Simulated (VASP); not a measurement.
# GaNi (Pm-3m) in VASP: a series of runs

The runs below take GaNi through single point, with r2SCAN.

Everything below comes from runs of VASP 6.6.1. Logs are shortened: lines on timing, memory, paths and dates and some standing lists are left out, and cuts for length are marked.

## 1. The cell of the first run

Symmetry: Pm-3m, No. 221, cubic system. Conventional cell: a = 2.758 Å, b = 2.758 Å, c = 2.758 Å, α = 90.00°, β = 90.00°, γ = 90.00°. Within 3.2 Å of Ga (site symmetry m-3m) lie 8 Ni at 2.39 Å and 6 Ga at 2.76 Å. Ni (site symmetry m-3m) has 8 Ga at 2.39 Å and 6 Ni at 2.76 Å within 3.2 Å.

## 2. Single point, r2SCAN (volume scaled by 0.88)

Input file POSCAR:

```
GaNi
1.0
    2.7578141333      0.0000000000      0.0000000000
    0.0000000000      2.7578141333      0.0000000000
    0.0000000000      0.0000000000      2.7578141333
Ga Ni
1 1
Direct
    0.0000000000      0.0000000000      0.0000000000
    0.5000000000      0.5000000000      0.5000000000
```

Input file INCAR.step1:

```
SYSTEM = GaNi
PREC = Accurate
ENCUT = 520
ISMEAR = 0
SIGMA = 0.1
LREAL = .False.
LASPH = .True.
NELM = 100
NBANDS = 18
GGA = PE
ALGO = Normal
EDIFF = 1E-4
LWAVE = .True.
LCHARG = .False.
```

Input file INCAR.step2:

```
SYSTEM = GaNi
PREC = Accurate
ENCUT = 520
EDIFF = 1E-6
ISMEAR = 0
SIGMA = 0.1
LREAL = .False.
LASPH = .True.
NELM = 100
ALGO = Normal
ISIF = 2
LWAVE = .False.
LCHARG = .False.
METAGGA = R2SCAN
LMIXTAU = .True.
NBANDS = 18
ISTART = 1
```

Input file KPOINTS:

```
Automatic mesh
0
Gamma
  14 14 14
  0 0 0
```

Potentials or basis: VASP PAW PBE potentials, release 64 (Ga_d, Ni).

On the command line:

```console
cat potpaw_PBE.64/Ga_d/POTCAR potpaw_PBE.64/Ni/POTCAR > POTCAR
cp INCAR.step1 INCAR
mpirun -np 1 vasp_std > vasp.out
cp INCAR.step2 INCAR
mpirun -np 1 vasp_std > vasp.out
```

OUTCAR:

```text
SYSTEM = GaNi
   PREC = Accurate
   ENCUT = 520
   EDIFF = 1E-6
   ISMEAR = 0
   LREAL = .False.
   LASPH = .True.
   NELM = 100
   ISIF = 2
   METAGGA = R2SCAN
   ISTART = 1

 ion  position               nearest neighbor table
   1  0.000  0.000  0.000-   2 2.39   2 2.39   2 2.39   2 2.39   2 2.39   2 2.39   2 2.39   2 2.39

   2  0.500  0.500  0.500-   1 2.39   1 2.39   1 2.39   1 2.39   1 2.39   1 2.39   1 2.39   1 2.39

  LATTYP: Found a simple cubic cell.
 ALAT       =     2.7578141333

  Lattice vectors:

 A1 = (   2.7578141333,   0.0000000000,   0.0000000000)
 A2 = (   0.0000000000,   2.7578141333,   0.0000000000)
 A3 = (   0.0000000000,   0.0000000000,   2.7578141333)

Analysis of symmetry for initial positions (statically):
=====================================================================
 Subroutine PRICEL returns:
 Original cell was already a primitive cell.

 Routine SETGRP: Setting up the symmetry group for a
 simple cubic supercell.

 Subroutine GETGRP returns: Found 48 space group operations
 (whereof 48 operations were pure point group operations)
 out of a pool of 48 trial point group operations.

The static configuration has the point symmetry O_h .

Analysis of symmetry for dynamics (positions and initial velocities):
=====================================================================
 Subroutine PRICEL returns:
 Original cell was already a primitive cell.

 Routine SETGRP: Setting up the symmetry group for a
 simple cubic supercell.

 Subroutine GETGRP returns: Found 48 space group operations
 (whereof 48 operations were pure point group operations)
 out of a pool of 48 trial point group operations.

The dynamic configuration has the point symmetry O_h .

 Subroutine INISYM returns: Found 48 space group operations
 (whereof 48 operations are pure point group operations),
 and found     1 'primitive' translations

----------------------------------------------------------------------------------------

                                     Primitive cell

  volume of cell :      20.9747

  direct lattice vectors                    reciprocal lattice vectors
     2.757814133  0.000000000  0.000000000     0.362606018  0.000000000  0.000000000
     0.000000000  2.757814133  0.000000000     0.000000000  0.362606018  0.000000000
     0.000000000  0.000000000  2.757814133     0.000000000  0.000000000  0.362606018

  length of vectors
     2.757814133  2.757814133  2.757814133     0.362606018  0.362606018  0.362606018

[... 79 lines left out ...]
   NELM   =    100;   NELMIN=  2; NELMDL=  0     # of ELM steps
   EDIFF  = 0.1E-05   stopping-criterion for ELM
   LREAL  =      F    real-space projection
   EDIFFG = 0.1E-04   stopping-criterion for IOM
   NSW    =      0    number of steps for IOM
   IBRION =     -1    ionic relax: 0-MD 1-quasi-New 2-CG
   NFREE  =      0    steps in history (QN), initial steepest desc. (CG)
   ISIF   =      2    stress and relaxation
   ISYM   =      2    0-nonsym 1-usesym 2-fastsym
   POTIM  = 0.5000    time-step for ionic-motion
   TEBEG  =    0.0;   TEEND  =   0.0 temperature during run
   PSTRESS=    0.0 pullay stress
   NELECT =      23.0000    total number of electrons
   NUPDOWN=      -1.0000    fix difference up-down
   EMIN   =  10.00;   EMAX   =-10.00  energy-range for DOS
   EFERMI =   0.00;   METHOD = LEGACY
   ISMEAR =     0;   SIGMA  =   0.10  broadening in eV -4-tet -1-fermi 0-gaus
   EFERMI_NEDOS =   21; number of points for ismear=-14 and -15
   IALGO  =     38    algorithm
   IMIX   =      4    mixing-type and parameters
     AMIX     =   0.40;   BMIX     =  1.00
     AMIX_MAG =   1.60;   BMIX_MAG =  1.00
  volume/ion in A,a.u.               =      10.49        70.77
  Fermi-wavevector in a.u.,A,eV,Ry     =   1.688181  3.190200 38.776012  2.849957
  Thomas-Fermi vector in A             =   2.770534
   LORBIT       =      0    0 simple, 1 ext, 2 COOP (PROOUT), +10 PAW based schemes
   METAGGA = R2SCAN    functional components
   LHFCALC =     F    Hartree Fock is set to
   AEXX    =    0.0000 exact exchange contribution
   IVDW    =     0    specifies the selected vdW correction
   LEPSILON=     F    determine dielectric tensor
   LRPA    =     F    only Hartree local field effects (RPA)
 non-spin polarized calculation
 Gauss-broadening in eV      SIGMA  =   0.10
  energy-cutoff  :      520.00
  volume of cell :       20.97
 maximum number of plane-waves:       587
 NGX is ok and might be reduce to    24
   NGX = 11   NGY = 11   NGZ = 11

 number of electron      23.0000006 magnetization

 Free energy of the ion-electron system (eV)
  ---------------------------------------------------
  ext. energy  EPLUGINS =         0.00000000
  ---------------------------------------------------
  free energy    TOTEN  =       -23.89814691 eV

  energy without entropy =      -23.89488839  energy(sigma->0) =      -23.89651765

 E-fermi :  11.3042     XC(G=0): -15.3655

 val. band max:       11.3010621646   @ k =   0.4286   0.3571   0.2143
 cond. band min:      11.3415801817   @ k =   0.3571   0.3571   0.1429
 fundamental gap:      0.0405180170
 Fermi energy:        11.3041597906

 k-point     1 :       0.0000    0.0000    0.0000
  band No.  band energies     occupation
      1      -4.8879      2.00000
      2      -4.8879      2.00000
      3      -4.3731      2.00000
      4      -4.3731      2.00000
      5      -4.3731      2.00000
      6      -2.7745      2.00000
[... 481 lines left out ...]
      5      -4.4189      2.00000
      6       0.8889      2.00000
[... 10 lines left out ...]
     17      28.9588      0.00000
     18      29.6934      0.00000

 [... further k-points ...]

------------------------ aborting loop because EDIFF is reached ----------------------------------------

  FORCE on cell =-STRESS in cart. coord.  units (eV):
  Direction    XX          YY          ZZ          XY          YZ          ZX
  --------------------------------------------------------------------------------------
  -------------------------------------------------------------------------------------
  Total        4.0170871      4.0170871      4.0170871      0.0000000      0.0000000     -0.0000000
  in kB      306.8505117    306.8505117    306.8505117      0.0000000      0.0000000     -0.0000000
  external PRESSURE =     306.8505117 kB  Pullay stress =       0.0000000 kB

 VOLUME and BASIS-vectors are now :
 -----------------------------------------------------------------------------
  energy-cutoff  :      520.00
  volume of cell :       20.97
      direct lattice vectors                 reciprocal lattice vectors
     2.757814133  0.000000000  0.000000000     0.362606018  0.000000000  0.000000000
     0.000000000  2.757814133  0.000000000     0.000000000  0.362606018  0.000000000
     0.000000000  0.000000000  2.757814133     0.000000000  0.000000000  0.362606018

 POSITION                                       TOTAL-FORCE (eV/Angst)
 -----------------------------------------------------------------------------------
      0.00000      0.00000      0.00000         0.000000      0.000000      0.000000
      1.37891      1.37891      1.37891         0.000000      0.000000      0.000000
 -----------------------------------------------------------------------------------
    total drift:                                0.000000      0.000000     -0.000000

  FREE ENERGIE OF THE ION-ELECTRON SYSTEM (eV)
  ---------------------------------------------------
  free  energy   TOTEN  =       -23.8981469060 eV

  energy  without entropy=      -23.8948883908  energy(sigma->0) =      -23.89651765
```

OUTCAR.step1:

```text
SYSTEM = GaNi
   PREC = Accurate
   ENCUT = 520
   ISMEAR = 0
   LREAL = .False.
   LASPH = .True.
[... 727 lines left out ...]
      0.00000      0.00000      0.00000         0.000000      0.000000      0.000000
      1.37891      1.37891      1.37891         0.000000      0.000000      0.000000
 -----------------------------------------------------------------------------------
    total drift:                                0.000000      0.000000     -0.000000

  FREE ENERGIE OF THE ION-ELECTRON SYSTEM (eV)
  ---------------------------------------------------
  free  energy   TOTEN  =        -8.6950916316 eV

  energy  without entropy=       -8.6916215379  energy(sigma->0) =       -8.69335658
```

Run time: 94 s. Hardware: 1 thread of Intel Xeon Platinum 8259CL at 2.50GHz (Skylake/Cascade Lake), shared host; peak memory 0.18 GiB.

Results:

```yaml
Free_energy: -23.8981 eV
Pressure: 30.7 GPa
```

Caveat: the PAW data sets were made with another functional, which shifts forces and pressure a little.

## 3. Single point, r2SCAN (volume scaled by 0.91)

Input file POSCAR:

```
GaNi
1.0
    2.7888034028      0.0000000000      0.0000000000
    0.0000000000      2.7888034028      0.0000000000
    0.0000000000      0.0000000000      2.7888034028
Ga Ni
1 1
Direct
    0.0000000000      0.0000000000      0.0000000000
    0.5000000000      0.5000000000      0.5000000000
```

INCAR.step1 is that of step 2.

Edit INCAR.step2 of step 2 so:

```diff
@@ -3,3 +3,3 @@
 ENCUT = 520
-EDIFF = 1E-6
+EDIFF = 1E-7
 ISMEAR = 0
```

KPOINTS is that of step 2.

Potentials or basis: VASP PAW PBE potentials, release 64 (Ga_d, Ni).

On the command line:

```console
cat potpaw_PBE.64/Ga_d/POTCAR potpaw_PBE.64/Ni/POTCAR > POTCAR
cp INCAR.step1 INCAR
mpirun -np 1 vasp_std > vasp.out
cp INCAR.step2 INCAR
mpirun -np 1 vasp_std > vasp.out
```

It took 1.7 min on 1 thread of Intel Xeon Platinum 8259CL at 2.50GHz (Skylake/Cascade Lake), shared host; peak memory 0.18 GiB.

Results (log left out):

```yaml
Free_energy: -24.0127 eV
Pressure: 21.0 GPa
```

Levels at points of the mesh, in eV from the Fermi level:
| k point | band 8 | band 9 | band 10 | band 11 | band 12 | band 13 | band 14 | band 15 | band 16 | band 17 |
| --- | --- | --- | --- | --- | --- | --- | --- | --- | --- | --- |
| (0.00, 0.00, 0.00) | -3.50 | -1.67 | -1.67 | -1.67 | 5.58 | 5.58 | 5.58 | 11.44 | 11.44 | 14.42 |
| (0.50, 0.00, 0.00) | -3.29 | -2.68 | -2.68 | -1.67 | -0.74 | 11.73 | 11.73 | 12.43 | 13.54 | 13.54 |
| (0.50, 0.50, 0.00) | -3.98 | -3.37 | -2.15 | -2.15 | -1.15 | 2.04 | 2.83 | 13.27 | 16.45 | 16.45 |
| (0.50, 0.50, 0.50) | -5.10 | -1.11 | -1.11 | 1.63 | 3.71 | 3.71 | 3.71 | 4.59 | 4.59 | 4.59 |

Caveat: the PAW data sets were made with another functional, which shifts forces and pressure a little.

## 4. Single point, r2SCAN (volume scaled by 0.94)

Input file POSCAR:

```
GaNi
1.0
    2.8191188583      0.0000000000      0.0000000000
    0.0000000000      2.8191188583      0.0000000000
    0.0000000000      0.0000000000      2.8191188583
Ga Ni
1 1
Direct
    0.0000000000      0.0000000000      0.0000000000
    0.5000000000      0.5000000000      0.5000000000
```

Input file INCAR.step1:

```
  PREC = Accurate
  ENCUT = 520
  ISMEAR = 0
  SIGMA = 0.1
  LREAL = F
  LASPH = T
  NELM = 80
  NBANDS = 18
  GGA = PE
  ALGO = Normal
  EDIFF = 1E-4
  LWAVE = T
  LCHARG = F
```

Input file INCAR.step2:

```
  PREC = Accurate
  ENCUT = 520
  EDIFF = 1E-6
  ISMEAR = 0
  SIGMA = 0.1
  LREAL = F
  LASPH = T
  NELM = 80
  ALGO = Normal
  ISIF = 2
  LWAVE = F
  LCHARG = T
  METAGGA = R2SCAN
  LMIXTAU = T
  LELF = T
  LVHAR = T
  NBANDS = 18
  ISTART = 1
```

Input file KPOINTS:

```
Automatic mesh
0
Gamma
  14 14 14
```

Potentials or basis: VASP PAW PBE potentials, release 64 (Ga_d, Ni).

On the command line:

```console
cat potpaw_PBE.64/Ga_d/POTCAR potpaw_PBE.64/Ni/POTCAR > POTCAR
cp INCAR.step1 INCAR
mpirun -np 1 vasp_std > vasp.out
cp INCAR.step2 INCAR
mpirun -np 1 vasp_std > vasp.out
```

OUTCAR:

```text
PREC = Accurate
   ENCUT = 520
   EDIFF = 1E-6
   ISMEAR = 0
   LREAL = F
   LASPH = T
   NELM = 80
   ISIF = 2
   METAGGA = R2SCAN
   ISTART = 1

 ion  position               nearest neighbor table
   1  0.000  0.000  0.000-   2 2.44   2 2.44   2 2.44   2 2.44   2 2.44   2 2.44   2 2.44   2 2.44

   2  0.500  0.500  0.500-   1 2.44   1 2.44   1 2.44   1 2.44   1 2.44   1 2.44   1 2.44   1 2.44

  LATTYP: Found a simple cubic cell.
 ALAT       =     2.8191188583

  Lattice vectors:
[... 191 lines left out ...]
      3      -5.2537      2.00000
      4      -5.2537      2.00000
      5      -5.2537      2.00000
      6      -3.1124      2.00000
[... 481 lines left out ...]
      5      -5.2925      2.00000
      6       0.3680      2.00000
[... 10 lines left out ...]
     17      27.1718      0.00000
     18      28.0943      0.00000

 [... further k-points ...]
[... 5 lines left out ...]
  --------------------------------------------------------------------------------------
  -------------------------------------------------------------------------------------
  Total        1.8014645      1.8014645      1.8014645      0.0000000      0.0000000      0.0000000
  in kB      128.8238098    128.8238098    128.8238098      0.0000000      0.0000000      0.0000000
  external PRESSURE =     128.8238098 kB  Pullay stress =       0.0000000 kB

 VOLUME and BASIS-vectors are now :
 -----------------------------------------------------------------------------
  energy-cutoff  :      520.00
  volume of cell :       22.40
      direct lattice vectors                 reciprocal lattice vectors
     2.819118858  0.000000000  0.000000000     0.354720766  0.000000000  0.000000000
     0.000000000  2.819118858  0.000000000     0.000000000  0.354720766  0.000000000
     0.000000000  0.000000000  2.819118858     0.000000000  0.000000000  0.354720766

 POSITION                                       TOTAL-FORCE (eV/Angst)
 -----------------------------------------------------------------------------------
      0.00000      0.00000      0.00000         0.000000      0.000000      0.000000
      1.40956      1.40956      1.40956         0.000000      0.000000      0.000000
 -----------------------------------------------------------------------------------
    total drift:                                0.000000      0.000000     -0.000000

  FREE ENERGIE OF THE ION-ELECTRON SYSTEM (eV)
  ---------------------------------------------------
  free  energy   TOTEN  =       -24.0875985644 eV

  energy  without entropy=      -24.0840185505  energy(sigma->0) =      -24.08580856
```

OUTCAR.step1:

```text
PREC = Accurate
   ENCUT = 520
   ISMEAR = 0
   LREAL = F
   LASPH = T
[... 726 lines left out ...]
 -----------------------------------------------------------------------------------
      0.00000      0.00000      0.00000         0.000000      0.000000      0.000000
      1.40956      1.40956      1.40956         0.000000      0.000000      0.000000
 -----------------------------------------------------------------------------------
    total drift:                                0.000000      0.000000     -0.000000

  FREE ENERGIE OF THE ION-ELECTRON SYSTEM (eV)
  ---------------------------------------------------
  free  energy   TOTEN  =        -8.9588667309 eV

  energy  without entropy=       -8.9549823787  energy(sigma->0) =       -8.95692455
```

It took 94 s on 1 thread of Intel Xeon Platinum 8259CL at 2.50GHz (Skylake/Cascade Lake), shared host; peak memory 0.18 GiB.

Results:

```
Free energy : -24.0876 eV
Pressure    : 12.9 GPa
```

Caveat: the PAW data sets were made with another functional, which shifts forces and pressure a little. Spin polarisation is off, so any magnetic state and its effect on volume and gap are missing.

## 5. The runs side by side

```tsv
cell	gap on the mesh (eV)	pressure (GPa)
a = 2.758 Å, 2 atoms	none	30.7
a = 2.789 Å, 2 atoms	none	21.0
a = 2.819 Å, 2 atoms	none	12.9
```

Alike in all rows: task single point; level r2SCAN; potentials or basis VASP PAW PBE potentials, release 64 (Ga_d, Ni); no spin polarisation; k mesh 14 × 14 × 14; cutoff (eV) 520; smearing gaussian 0.1 eV.

Caveats: the PAW data sets were made with another functional, which shifts forces and pressure a little.

Total energies depend on the potentials used, so only differences within one code and one set of settings carry meaning.
